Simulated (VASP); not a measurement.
# KPbO3 (Pm-3m) in VASP: a series of runs

Runs on KPbO3. Level: PBEsol. Tasks: relaxation of cell and atoms.

Program: VASP 6.6.1. These are calculated values, not measurements. Logs are shortened: lines on timing, memory, paths and dates and some standing lists are left out, and cuts for length are marked.

### Step 1. The cell of the first run

The structure is cubic, space group Pm-3m (No. 221). Conventional cell: a = 4.361 Å, b = 4.361 Å, c = 4.361 Å, α = 90.00°, β = 90.00°, γ = 90.00°. K (site symmetry m-3m) has 12 O at 3.08 Å and 8 Pb at 3.78 Å within 4.1 Å. Within 2.9 Å of Pb (site symmetry m-3m) lie 6 O at 2.18 Å. Within 2.9 Å of O (site symmetry 4/mmm) lie 2 Pb at 2.18 Å.

### Step 2. Relaxation of cell and atoms, PBEsol, target pressure 5 GPa, at which the enthalpy is minimised

Contents of INCAR:

```
SYSTEM = KPbO3
PREC     = Accurate       ! precision mode
ENCUT    = 600            ! plane-wave cutoff, eV
EDIFF    = 1E-6           ! SCF threshold, eV
ISMEAR   = 1              ! smearing method
SIGMA    = 0.15           ! smearing width, eV
LREAL    = .FALSE.        ! projectors in reciprocal space
LASPH    = .TRUE.         ! aspherical terms in the spheres
NELM     = 80             ! most SCF steps
ALGO     = Normal         ! electronic algorithm
ISIF     = 3              ! what is computed and relaxed
LWAVE    = .FALSE.        ! write WAVECAR
LCHARG   = .FALSE.        ! write CHGCAR
GGA      = PS             ! functional
IBRION   = 2              ! ionic algorithm
NSW      = 80             ! ionic steps
EDIFFG   = -0.005         ! ionic threshold
PSTRESS  = 50.0
```

Contents of KPOINTS:

```
Automatic mesh
0
G
  5 5 5
  0 0 0
```

Contents of POSCAR:

```
KPbO3
1.0
    4.3607840000      0.0000000000      0.0000000000
    0.0000000000      4.3607840000      0.0000000000
    0.0000000000      0.0000000000      4.3607840000
K Pb O
1 1 3
Direct
    0.0000000000      0.0000000000      0.0000000000
    0.5000000000      0.5000000000      0.5000000000
    0.5000000000      0.5000000000      0.0000000000
    0.5000000000      0.0000000000      0.5000000000
    0.0000000000      0.5000000000      0.5000000000
```

Potentials or basis: VASP PAW PBE potentials, release 64 (K_sv, Pb_d, O).

Command:

```bash
> cat potpaw_PBE.64/K_sv/POTCAR potpaw_PBE.64/Pb_d/POTCAR potpaw_PBE.64/O/POTCAR > POTCAR
> mpirun -np 1 vasp_std > vasp.out
```

OUTCAR:

```text
SYSTEM = KPbO3
   PREC = Accurate
   ENCUT = 600
   EDIFF = 1E-6
   ISMEAR = 1
   LREAL = .FALSE.
   LASPH = .TRUE.
   NELM = 80
   ISIF = 3
   GGA = PS
   IBRION = 2
   NSW = 80
   EDIFFG = -0.005
   PSTRESS = 50.0

 ion  position               nearest neighbor table
   1  0.000  0.000  0.000-   2 3.78   2 3.78   2 3.78   2 3.78   2 3.78   2 3.78   2 3.78   2 3.78

   2  0.500  0.500  0.500-   3 2.18   4 2.18   5 2.18   3 2.18   4 2.18   5 2.18   1 3.78   1 3.78
                             1 3.78   1 3.78   1 3.78   1 3.78   1 3.78   1 3.78
   3  0.500  0.500  0.000-   2 2.18   2 2.18
   4  0.500  0.000  0.500-   2 2.18   2 2.18
   5  0.000  0.500  0.500-   2 2.18   2 2.18

  LATTYP: Found a simple cubic cell.
 ALAT       =     4.3607840000

  Lattice vectors:

 A1 = (   4.3607840000,   0.0000000000,   0.0000000000)
 A2 = (   0.0000000000,   4.3607840000,   0.0000000000)
 A3 = (   0.0000000000,   0.0000000000,   4.3607840000)

Analysis of symmetry for initial positions (statically):
=====================================================================
 Subroutine PRICEL returns:
 Original cell was already a primitive cell.

 Routine SETGRP: Setting up the symmetry group for a
 simple cubic supercell.

 Subroutine GETGRP returns: Found 48 space group operations
 (whereof 48 operations were pure point group operations)
 out of a pool of 48 trial point group operations.

The static configuration has the point symmetry O_h .

Analysis of symmetry for dynamics (positions and initial velocities):
=====================================================================
 Subroutine PRICEL returns:
 Original cell was already a primitive cell.

 Routine SETGRP: Setting up the symmetry group for a
 simple cubic supercell.

 Subroutine GETGRP returns: Found 48 space group operations
 (whereof 48 operations were pure point group operations)
 out of a pool of 48 trial point group operations.

The dynamic configuration has the point symmetry O_h .

 Subroutine INISYM returns: Found 48 space group operations
 (whereof 48 operations are pure point group operations),
 and found     1 'primitive' translations

----------------------------------------------------------------------------------------

                                     Primitive cell

  volume of cell :      82.9266

  direct lattice vectors                    reciprocal lattice vectors
     4.360784000  0.000000000  0.000000000     0.229316563  0.000000000  0.000000000
     0.000000000  4.360784000  0.000000000     0.000000000  0.229316563  0.000000000
     0.000000000  0.000000000  4.360784000     0.000000000  0.000000000  0.229316563

  length of vectors
     4.360784000  4.360784000  4.360784000     0.229316563  0.229316563  0.229316563

  position of ions in fractional coordinates (direct lattice)
     0.000000000  0.000000000  0.000000000
     0.500000000  0.500000000  0.500000000
     0.500000000  0.500000000  0.000000000
     0.500000000  0.000000000  0.500000000
     0.000000000  0.500000000  0.500000000

  ion indices of the primitive-cell ions
   primitive index   ion index
                 1           1
                 2           2
                 3           3
                 4           4
                 5           5

----------------------------------------------------------------------------------------

 KPOINTS: Automatic mesh

Automatic generation of k-mesh.
 Grid dimensions read from file:
 generate k-points for:    5    5    5

 Generating k-lattice:

  Cartesian coordinates                     Fractional coordinates (reciprocal lattice)
     0.045863313  0.000000000  0.000000000     0.200000000  0.000000000  0.000000000
     0.000000000  0.045863313  0.000000000     0.000000000  0.200000000  0.000000000
     0.000000000  0.000000000  0.045863313     0.000000000  0.000000000  0.200000000

  Length of vectors
     0.045863313  0.045863313  0.045863313

  Shift w.r.t. Gamma in fractional coordinates (k-lattice)
     0.000000000  0.000000000  0.000000000

 Subroutine IBZKPT returns following result:
 ===========================================

 Found     10 irreducible k-points:

 Following reciprocal coordinates:
            Coordinates               Weight
  0.000000  0.000000  0.000000      1.000000
  0.200000  0.000000  0.000000      6.000000
  0.400000  0.000000  0.000000      6.000000
  0.200000  0.200000  0.000000     12.000000
  0.400000  0.200000  0.000000     24.000000
  0.400000  0.400000  0.000000     12.000000
  0.200000  0.200000  0.200000      8.000000
  0.400000  0.200000  0.200000     24.000000
  0.400000  0.400000  0.200000     24.000000
  0.400000  0.400000  0.400000      8.000000
   k-points           NKPTS =     10   k-points in BZ     NKDIM =     10   number of bands    NBANDS=     24
   number of dos      NEDOS =    301   number of ions     NIONS =      5
   total plane-waves  NPLWV =  46656
   dimension x,y,z NGX =    36 NGY =   36 NGZ =   36
[... 60 lines left out ...]
  ext. energy  EPLUGINS =         0.00000000
  ---------------------------------------------------
  free energy    TOTEN  =       -24.71562263 eV

  energy without entropy =      -24.73517863  energy(sigma->0) =      -24.72214129

 E-fermi :   0.9912     XC(G=0):  -9.8563

 val. band max:        0.9097379587   @ k =   0.4000   0.4000   0.2000
 cond. band min:       1.1465166597   @ k =   0.4000   0.4000   0.4000
 fundamental gap:      0.2367787009
 Fermi energy:         0.9912125960

 k-point     1 :       0.0000    0.0000    0.0000
  band No.  band energies     occupation
      1     -26.0252      2.00000
      2     -16.1629      2.00000
      3     -16.1629      2.00000
      4     -15.9280      2.00000
      5     -13.7439      2.00000
      6     -13.7439      2.00000
[... 16 lines left out ...]
     23       7.6672      0.00000
     24       9.2209      0.00000
[... 345 lines left out ...]
 POSITION                                       TOTAL-FORCE (eV/Angst)
 -----------------------------------------------------------------------------------
      0.00000      0.00000      0.00000        -0.000000     -0.000000      0.000000
      2.10166      2.10166      2.10166         0.000000      0.000000      0.000000
      2.10166      2.10166      0.00000        -0.000000     -0.000000      0.000000
      2.10166      0.00000      2.10166        -0.000000      0.000000      0.000000
      0.00000      2.10166      2.10166         0.000000      0.000000      0.000000
 -----------------------------------------------------------------------------------
    total drift:                                0.000000      0.000000      0.000000

  FREE ENERGIE OF THE ION-ELECTRON SYSTEM (eV)
  ---------------------------------------------------
  free  energy   TOTEN  =       -24.7180188265 eV

  energy  without entropy=      -24.7212387480  energy(sigma->0) =      -24.71909213

  enthalpy is  TOTEN    =       -22.4004384902 eV   P V=        2.3175803363

[... ionic steps 4 to 13 ...]

--------------------------------------- Ionic step       14  -------------------------------------------

 number of electron      41.0000008 magnetization

------------------------ aborting loop because EDIFF is reached ----------------------------------------

  FORCE on cell =-STRESS in cart. coord.  units (eV):
  Direction    XX          YY          ZZ          XY          YZ          ZX
  --------------------------------------------------------------------------------------
  -------------------------------------------------------------------------------------
  Total        2.2637630      2.2637630      2.2637630      0.0000000      0.0000000     -0.0000000
  in kB       48.7523681     48.7523681     48.7523681      0.0000000      0.0000000     -0.0000000
  external PRESSURE =      -1.2476319 kB  Pullay stress =      50.0000000 kB

 VOLUME and BASIS-vectors are now :
 -----------------------------------------------------------------------------
  energy-cutoff  :      600.00
  volume of cell :       74.40
      direct lattice vectors                 reciprocal lattice vectors
     4.205799925 -0.000000000 -0.000000000     0.237766898 -0.000000000 -0.000000000
     0.000000000  4.205799925  0.000000000     0.000000000  0.237766898 -0.000000000
     0.000000000  0.000000000  4.205799925     0.000000000 -0.000000000  0.237766898
[... 52 lines left out ...]
  FREE ENERGIE OF THE ION-ELECTRON SYSTEM (eV)
  ---------------------------------------------------
  free  energy   TOTEN  =       -24.7213415819 eV

  energy  without entropy=      -24.7248970936  energy(sigma->0) =      -24.72252675

  enthalpy is  TOTEN    =       -22.4004283793 eV   P V=        2.3209132026

--------------------------------------- Ionic step       16  -------------------------------------------

 number of electron      41.0000008 magnetization

 Free energy of the ion-electron system (eV)
  ---------------------------------------------------
  ext. energy  EPLUGINS =         0.00000000
  ---------------------------------------------------
  free energy    TOTEN  =       -24.71979342 eV

  energy without entropy =      -24.72319352  energy(sigma->0) =      -24.72092679

 E-fermi :   1.8803     XC(G=0): -10.4177

 val. band max:        1.8282308486   @ k =   0.4000   0.4000   0.2000
 cond. band min:       1.9928599665   @ k =   0.4000   0.4000   0.0000
 fundamental gap:      0.1646291179
 Fermi energy:         1.8802934672

 k-point     1 :       0.0000    0.0000    0.0000
  band No.  band energies     occupation
      1     -25.0121      2.00000
      2     -15.8385      2.00000
      3     -15.8385      2.00000
      4     -15.6797      2.00000
      5     -12.8669      2.00000
      6     -12.8669      2.00000
[... 16 lines left out ...]
     23       8.9613      0.00000
     24      10.1048      0.00000
[... 263 lines left out ...]
 POSITION                                       TOTAL-FORCE (eV/Angst)
 -----------------------------------------------------------------------------------
      0.00000      0.00000      4.20438        -0.000000     -0.000000      0.000000
      2.10219      2.10219      2.10219         0.000000      0.000000      0.000000
      2.10219      2.10219      4.20438        -0.000000     -0.000000      0.000000
      2.10219      0.00000      2.10219        -0.000000      0.000000      0.000000
      0.00000      2.10219      2.10219         0.000000      0.000000      0.000000
 -----------------------------------------------------------------------------------
    total drift:                                0.000000      0.000000      0.000000

  FREE ENERGIE OF THE ION-ELECTRON SYSTEM (eV)
  ---------------------------------------------------
  free  energy   TOTEN  =       -24.7197934206 eV

  energy  without entropy=      -24.7231935244  energy(sigma->0) =      -24.72092679

  enthalpy is  TOTEN    =       -22.4004441683 eV   P V=        2.3193492524

 reached required accuracy - stopping structural energy minimisation
```

Wall time 3.1 min (1 thread of Intel Xeon 8259CL, shared host); peak memory 0.23 GiB.

What came out:

```
Free energy                                                : -24.7198 eV
Relaxed volume                                             : 14.86 Å³/atom
Relaxed cell                                               : a = 4.204 Å, b = 4.204 Å, c = 4.204 Å, α = 90.00°, β = 90.00°, γ = 90.00°
Space group after relaxing (to 0.1 Å)                      : Pm-3m (No. 221)
Energy change on relaxing (the run minimises the enthalpy) : -0.8 meV/atom
Ionic steps                                                : 16
Pressure after relaxing                                    : 5.0 GPa
Band gap on the k mesh                                     : zero (an odd number of electrons rules out a gap without spin polarisation)
```

Step by step:
```
step  energy change (eV)  largest force (eV/Å)  pressure (GPa)  volume (Å³)
   1              0.0000                0.0000           -4.29        82.93
   2              0.0968                0.0000            8.54        71.91
   3             -0.0024                0.0000            5.06        74.26
   4             -0.0076                0.0000            4.83        74.43
   5             -0.0075                0.0000            4.81        74.43
   6             -0.0072                0.0000            4.83        74.42
   7             -0.0072                0.0000            4.84        74.42
   8             -0.0072                0.0000            4.84        74.42
   9             -0.0072                0.0000            4.84        74.42
  10             -0.0072                0.0000            4.84        74.42
  11             -0.0072                0.0000            4.84        74.42
  12             -0.0071                0.0000            4.82        74.41
  13             -0.0069                0.0000            4.85        74.41
  14             -0.0065                0.0000            4.88        74.40
  15             -0.0057                0.0000            4.91        74.37
  16             -0.0042                0.0000            4.97        74.32
```

Final structure:
```yaml
crystal:
  lattice:
    - [4.20438, 0.00000, 0.00000]
    - [0.00000, 4.20438, 0.00000]
    - [0.00000, 0.00000, 4.20438]
  atoms:
    - { symbol: K, position: [0.00000, 0.00000, 0.00000] }
    - { symbol: Pb, position: [0.50000, 0.50000, 0.50000] }
    - { symbol: O, position: [0.50000, 0.50000, 0.00000] }
    - { symbol: O, position: [0.50000, 0.00000, 0.50000] }
    - { symbol: O, position: [0.00000, 0.50000, 0.50000] }
```

Caveat: the cell is relaxed towards a set pressure, so the run minimises the enthalpy, not the energy; the PAW data sets were made with another functional, which shifts forces and pressure a little; spin-orbit coupling is left out, which moves the levels of the heavy elements; an odd number of electrons without spin polarisation forces a metal; a magnetic or distorted state may lie lower.

### Step 3. Relaxation of cell and atoms, PBEsol, target pressure 10 GPa, at which the enthalpy is minimised

Contents of INCAR:

```
SYSTEM = KPbO3
PREC     = Accurate       ! precision mode
ENCUT    = 600            ! plane-wave cutoff, eV
EDIFF    = 1E-6           ! SCF threshold, eV
ISMEAR   = 1              ! smearing method
SIGMA    = 0.15           ! smearing width, eV
LREAL    = .False.        ! projectors in reciprocal space
LASPH    = .True.         ! aspherical terms in the spheres
NELM     = 60             ! most SCF steps
ALGO     = Normal         ! electronic algorithm
ISIF     = 3              ! what is computed and relaxed
LWAVE    = .False.        ! write WAVECAR
LCHARG   = .False.        ! write CHGCAR
GGA      = PS             ! functional
IBRION   = 2              ! ionic algorithm
NSW      = 80             ! ionic steps
EDIFFG   = -0.005         ! ionic threshold
PSTRESS  = 100.0
```

Contents of KPOINTS:

```
Automatic mesh
0
Gamma
  5 5 5
  0 0 0
```

POSCAR is that of step 2.

Potentials or basis: VASP PAW PBE potentials, release 64 (K_sv, Pb_d, O).

Command:

```bash
> cat potpaw_PBE.64/K_sv/POTCAR potpaw_PBE.64/Pb_d/POTCAR potpaw_PBE.64/O/POTCAR > POTCAR
> mpirun -np 1 vasp_std > vasp.out
```

It took 3.4 min on 1 thread of Intel Xeon 8259CL, shared host; peak memory 0.23 GiB.

Results (log left out):

* Free energy: -24.5654 eV
* Relaxed volume: 14.20 Å³/atom
* Relaxed cell: a = 4.141 Å, b = 4.141 Å, c = 4.141 Å, α = 90.00°, β = 90.00°, γ = 90.00°
* Space group after relaxing (to 0.1 Å): Pm-3m (No. 221)
* Energy change on relaxing (the run minimises the enthalpy): +30.0 meV/atom
* Ionic steps: 18
* Pressure after relaxing: 10.0 GPa
* Band gap on the k mesh: zero (an odd number of electrons rules out a gap without spin polarisation)

Step by step:
| step | energy change (eV) | largest force (eV/Å) | pressure (GPa) | volume (Å³) |
| --- | --- | --- | --- | --- |
| 1 | 0.0000 | 0.0000 | -4.29 | 82.93 |
| 2 | 0.5522 | 0.0000 | 18.32 | 66.41 |
| 3 | 0.1543 | 0.0000 | 10.10 | 70.92 |
| 4 | 0.1402 | 0.0000 | 9.75 | 71.15 |
| 5 | 0.1404 | 0.0000 | 9.71 | 71.15 |
| 6 | 0.1409 | 0.0000 | 9.74 | 71.14 |
| 7 | 0.1409 | 0.0000 | 9.75 | 71.14 |
| 8 | 0.1410 | 0.0000 | 9.75 | 71.14 |
| 9 | 0.1410 | 0.0000 | 9.75 | 71.14 |
| 10 | 0.1410 | 0.0000 | 9.75 | 71.13 |
| 11 | 0.1411 | 0.0000 | 9.75 | 71.13 |
| 12 | 0.1413 | 0.0000 | 9.74 | 71.13 |
| 13 | 0.1417 | 0.0000 | 9.76 | 71.12 |
| 14 | 0.1426 | 0.0000 | 9.79 | 71.11 |
| 15 | 0.1442 | 0.0000 | 9.83 | 71.08 |
| 16 | 0.1475 | 0.0000 | 9.93 | 71.03 |
| 17 | 0.1542 | 0.0000 | 10.10 | 70.92 |
| 18 | 0.1502 | 0.0000 | 10.00 | 70.99 |

Final structure:
```
CELL_PARAMETERS angstrom
4.14053 0.00000 0.00000
0.00000 4.14053 0.00000
0.00000 0.00000 4.14053
ATOMIC_POSITIONS crystal
K 0.00000 0.00000 0.00000
Pb 0.50000 0.50000 0.50000
O 0.50000 0.50000 0.00000
O 0.50000 0.00000 0.50000
O 0.00000 0.50000 0.50000
```

Levels at points of the mesh, in eV from the Fermi level:
| k point | band 17 | band 18 | band 19 | band 20 | band 21 | band 22 | band 23 | band 24 |
| --- | --- | --- | --- | --- | --- | --- | --- | --- |
| (0.00, 0.00, 0.00) | -0.74 | -0.74 | -0.68 | -0.68 | -0.68 | -0.53 | 7.26 | 8.21 |

Caveat: the cell is relaxed towards a set pressure, so the run minimises the enthalpy, not the energy; the PAW data sets were made with another functional, which shifts forces and pressure a little; spin-orbit coupling is left out, which moves the levels of the heavy elements; an odd number of electrons without spin polarisation forces a metal; a magnetic or distorted state may lie lower.
